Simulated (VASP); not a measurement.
# Si (Fddd) in VASP: notebook, part 2 of 2

VASP 6.6.1. Earlier steps stand in the parts before.

## (4) Single point, PBE

File INCAR:

```
SYSTEM = Si
ALGO = Normal
EDIFF = 1E-6
ENCUT = 520
GGA = PE
ISIF = 2
ISMEAR = 0
LASPH = .TRUE.
LCHARG = .FALSE.
LREAL = .FALSE.
LWAVE = .FALSE.
NBANDS = 11
NELM = 60
PREC = Accurate
SIGMA = 0.05
```

File KPOINTS:

```
k-points
0
G
  8 8 8
  0 0 0
```

File POSCAR:

```
Si
1.0
    0.0000000000      2.8647880746      2.9263229020
    2.4135326738      0.0000000000      2.9263229020
    2.4135326738      2.8647880746      0.0000000000
Si
2
Direct
    0.5000000000      0.5000000000      0.5000000000
    0.7500000000      0.7500000000      0.7500000000
```

Potentials or basis: VASP PAW PBE potentials, release 64 (Si).

On the command line:

```sh
cat potpaw_PBE.64/Si/POTCAR > POTCAR
mpirun -np 1 vasp_std > vasp.out
```

OUTCAR:

```text
SYSTEM = Si
   EDIFF = 1E-6
   ENCUT = 520
   GGA = PE
   ISIF = 2
   ISMEAR = 0
   LASPH = .TRUE.
   LREAL = .FALSE.
   NELM = 60
   PREC = Accurate

 ion  position               nearest neighbor table
   1  0.500  0.500  0.500-   2 2.38   2 2.38   2 2.38   2 2.38
   2  0.750  0.750  0.750-   1 2.38   1 2.38   1 2.38   1 2.38

  LATTYP: Found a face centered orthorhombic cell.
 ALAT       =     4.8270653476
 B/A-ratio  =     1.1869688385
 C/A-ratio  =     1.2124645893

  Lattice vectors:

 A1 = (   0.0000000000,   2.8647880746,   2.9263229020)
 A2 = (   2.4135326738,   0.0000000000,   2.9263229020)
 A3 = (   2.4135326738,   2.8647880746,   0.0000000000)

Analysis of symmetry for initial positions (statically):
=====================================================================
 Subroutine PRICEL returns:
 Original cell was already a primitive cell.

 Routine SETGRP: Setting up the symmetry group for a
 face centered orthorhombic supercell.

 Subroutine GETGRP returns: Found  8 space group operations
 (whereof  4 operations were pure point group operations)
 out of a pool of  8 trial point group operations.

The static configuration has the point symmetry D_2 .
 The point group associated with its full space group is D_2h.

Analysis of symmetry for dynamics (positions and initial velocities):
=====================================================================
 Subroutine PRICEL returns:
 Original cell was already a primitive cell.

 Routine SETGRP: Setting up the symmetry group for a
 face centered orthorhombic supercell.

 Subroutine GETGRP returns: Found  8 space group operations
 (whereof  4 operations were pure point group operations)
 out of a pool of  8 trial point group operations.

The dynamic configuration has the point symmetry D_2 .
 The point group associated with its full space group is D_2h.

 Subroutine INISYM returns: Found  8 space group operations
 (whereof  4 operations are pure point group operations),
 and found     1 'primitive' translations

----------------------------------------------------------------------------------------

                                     Primitive cell

  volume of cell :      40.4667

  direct lattice vectors                    reciprocal lattice vectors
     0.000000000  2.864788075  2.926322902    -0.207165209  0.174532980  0.170862894
     2.413532674  0.000000000  2.926322902     0.207165209 -0.174532980  0.170862894
     2.413532674  2.864788075  0.000000000     0.207165209  0.174532980 -0.170862894

  length of vectors
     4.095165008  3.793218382  3.745951238     0.320270688  0.320270688  0.320270688

  position of ions in fractional coordinates (direct lattice)
     0.500000000  0.500000000  0.500000000
     0.750000000  0.750000000  0.750000000

  ion indices of the primitive-cell ions
   primitive index   ion index
                 1           1
                 2           2

----------------------------------------------------------------------------------------

 KPOINTS: k-points

Automatic generation of k-mesh.
 Grid dimensions read from file:
[... 26 lines left out ...]
  0.500000  0.000000 -0.000000      4.000000
  0.125000  0.125000  0.000000      2.000000
[... 16 lines left out ...]
  0.250000 -0.000000  0.125000      8.000000
  0.375000  0.000000  0.125000      8.000000
 [... further k-points ...]
   k-points           NKPTS =     95   k-points in BZ     NKDIM =     95   number of bands    NBANDS=     11
   number of dos      NEDOS =    301   number of ions     NIONS =      2
   total plane-waves  NPLWV =  23520
   dimension x,y,z NGX =    30 NGY =   28 NGZ =   28
   dimension x,y,z NGXF=    60 NGYF=   56 NGZF=   56
   ions per type =               2
   NGX,Y,Z   is equivalent  to a cutoff of  12.18, 12.27, 12.43 a.u.
   NGXF,Y,Z  is equivalent  to a cutoff of  24.36, 24.54, 24.85 a.u.
 SYSTEM =  Si
   PREC   = accura    normal or accurate (medium, high low for compatibility)
   ISTART =      0    job   : 0-new  1-cont  2-samecut
   ICHARG =      2    charge: 1-file 2-atom 10-const
   ISPIN  =      1    spin polarized calculation?
   LNONCOLLINEAR =      F non collinear calculations
   LSORBIT =      F    spin-orbit coupling
   LASPH  =      T    aspherical Exc in radial PAW
   ENCUT  =  520.0 eV  38.22 Ry    6.18 a.u.   7.61  7.05  6.96*2*pi/ulx,y,z
   NELM   =     60;   NELMIN=  2; NELMDL= -5     # of ELM steps
   EDIFF  = 0.1E-05   stopping-criterion for ELM
   LREAL  =      F    real-space projection
   EDIFFG = 0.1E-04   stopping-criterion for IOM
   NSW    =      0    number of steps for IOM
   IBRION =     -1    ionic relax: 0-MD 1-quasi-New 2-CG
   NFREE  =      0    steps in history (QN), initial steepest desc. (CG)
   ISIF   =      2    stress and relaxation
   ISYM   =      2    0-nonsym 1-usesym 2-fastsym
   POTIM  = 0.5000    time-step for ionic-motion
   TEBEG  =    0.0;   TEEND  =   0.0 temperature during run
   PSTRESS=    0.0 pullay stress
   NELECT =       8.0000    total number of electrons
   NUPDOWN=      -1.0000    fix difference up-down
   EMIN   =  10.00;   EMAX   =-10.00  energy-range for DOS
   EFERMI =   0.00;   METHOD = LEGACY
   ISMEAR =     0;   SIGMA  =   0.05  broadening in eV -4-tet -1-fermi 0-gaus
   EFERMI_NEDOS =   21; number of points for ismear=-14 and -15
   IALGO  =     38    algorithm
   IMIX   =      4    mixing-type and parameters
     AMIX     =   0.40;   BMIX     =  1.00
     AMIX_MAG =   1.60;   BMIX_MAG =  1.00
  volume/ion in A,a.u.               =      20.23       136.54
  Fermi-wavevector in a.u.,A,eV,Ry     =   0.953686  1.802206 12.374736  0.909517
  Thomas-Fermi vector in A             =   2.082364
   LORBIT       =      0    0 simple, 1 ext, 2 COOP (PROOUT), +10 PAW based schemes
   GGA     = PE    functional components
   LHFCALC =     F    Hartree Fock is set to
   AEXX    =    0.0000 exact exchange contribution
   IVDW    =     0    specifies the selected vdW correction
   LEPSILON=     F    determine dielectric tensor
   LRPA    =     F    only Hartree local field effects (RPA)
 non-spin polarized calculation
 Gauss-broadening in eV      SIGMA  =   0.05
  energy-cutoff  :      520.00
  volume of cell :       40.47
 maximum number of plane-waves:      1112
   NGX = 15   NGY = 15   NGZ = 13

 number of electron       8.0000000 magnetization

 Free energy of the ion-electron system (eV)
  ---------------------------------------------------
  ext. energy  EPLUGINS =         0.00000000
  ---------------------------------------------------
  free energy    TOTEN  =       -10.63825491 eV

  energy without entropy =      -10.63782420  energy(sigma->0) =      -10.63803955

 E-fermi :   5.7814     XC(G=0):  -9.4195

 val. band max:        5.7384603266   @ k =  -0.1250   0.3750   0.3750
 cond. band min:       5.7837255818   @ k =  -0.1250   0.1250   0.0000
 fundamental gap:      0.0452652552
 Fermi energy:         5.7814399422

 k-point     1 :       0.0000    0.0000    0.0000
  band No.  band energies     occupation
      1      -6.1355      2.00000
      2       5.3042      2.00000
      3       5.5232      2.00000
      4       6.4709      0.00000
      5       8.0073      0.00000
      6       8.6626      0.00000
      7       8.6757      0.00000
      8       8.7419      0.00000
      9      11.9539      0.00000
     10      13.6749      0.00000
     11      14.3742      0.00000
[... 309 lines left out ...]
 k-point    24 :       0.3750    0.0000    0.1250
  band No.  band energies     occupation
      1      -4.6326      2.00000
      2       0.5742      2.00000
      3       3.4922      2.00000
      4       4.6841      2.00000
      5       7.7740      0.00000
      6       8.8956      0.00000
      7      10.8044      0.00000
      8      11.6783      0.00000
      9      13.7776      0.00000
     10      15.3451      0.00000
     11      16.0788      0.00000

 [... further k-points ...]

------------------------ aborting loop because EDIFF is reached ----------------------------------------

  FORCE on cell =-STRESS in cart. coord.  units (eV):
  Direction    XX          YY          ZZ          XY          YZ          ZX
  --------------------------------------------------------------------------------------
  -------------------------------------------------------------------------------------
  Total        1.6844085     -0.6770591     -1.4165379      0.0000000      0.0000000      0.0000000
  in kB       66.6899032    -26.8064440    -56.0842414      0.0000000      0.0000000      0.0000000
  external PRESSURE =      -5.4002607 kB  Pullay stress =       0.0000000 kB

 VOLUME and BASIS-vectors are now :
 -----------------------------------------------------------------------------
  energy-cutoff  :      520.00
  volume of cell :       40.47
      direct lattice vectors                 reciprocal lattice vectors
     0.000000000  2.864788075  2.926322902    -0.207165209  0.174532980  0.170862894
     2.413532674  0.000000000  2.926322902     0.207165209 -0.174532980  0.170862894
     2.413532674  2.864788075  0.000000000     0.207165209  0.174532980 -0.170862894

 POSITION                                       TOTAL-FORCE (eV/Angst)
 -----------------------------------------------------------------------------------
      2.41353      2.86479      2.92632         0.000000     -0.000000      0.000000
      3.62030      4.29718      4.38948        -0.000000      0.000000     -0.000000
 -----------------------------------------------------------------------------------
    total drift:                               -0.000000     -0.000000     -0.000000

  FREE ENERGIE OF THE ION-ELECTRON SYSTEM (eV)
  ---------------------------------------------------
  free  energy   TOTEN  =       -10.6382549072 eV

  energy  without entropy=      -10.6378241968  energy(sigma->0) =      -10.63803955
```

stdout:

```text
POSCAR found type information on POSCAR Si
 POSCAR found :  1 types and       2 ions
 scaLAPACK will be used
 LDA part: xc-table for (Slater+PW92), standard interpolation
 POSCAR, INCAR and KPOINTS ok, starting setup
 FFT: planning ... GRIDC
 FFT: planning ... GRID_SOFT
 FFT: planning ... GRID
 WAVECAR not read
 entering main loop
```

It took 37 s on 1 thread of Intel Xeon Platinum 8259CL at 2.50GHz (Skylake/Cascade Lake), shared host; peak memory 0.17 GiB.

What came out:

* Free energy: -10.6383 eV
* Pressure: -0.5 GPa
* Band gap on the k mesh: zero (band 4 reaches 6.47 eV, above the bottom of band 5 at 5.31 eV)

Stress tensor (GPa, compression positive):
```
 6.67  0.00  0.00
 0.00 -2.68  0.00
 0.00  0.00 -5.61
```

Caveat: the cell differs from its parent crystal (strain +e along x and -e along y -0.0825, strain +e along z and -e/2 along x and y +0.0700).

## (5) The runs side by side

| cell | gap on the mesh (eV) | pressure (GPa) |
| --- | --- | --- |
| a = 4.116, b = 3.702, c = 3.824 Å, angles 66.3, 55.4, 58.3°, 2 atoms | none | -0.6 |
| a = 4.043, b = 3.842, c = 3.738 Å, angles 64.5, 59.0, 56.5°, 2 atoms | none | -0.2 |
| a = 4.095, b = 3.793, c = 3.746 Å, angles 65.8, 57.7, 56.5°, 2 atoms | none | -0.5 |

Alike in all rows: task single point; level PBE; potentials or basis VASP PAW PBE potentials, release 64 (Si); no spin polarisation; k mesh 8 × 8 × 8; cutoff (eV) 520; smearing gaussian 0.05 eV.

Absolute energies hang on the potentials; compare differences alone.
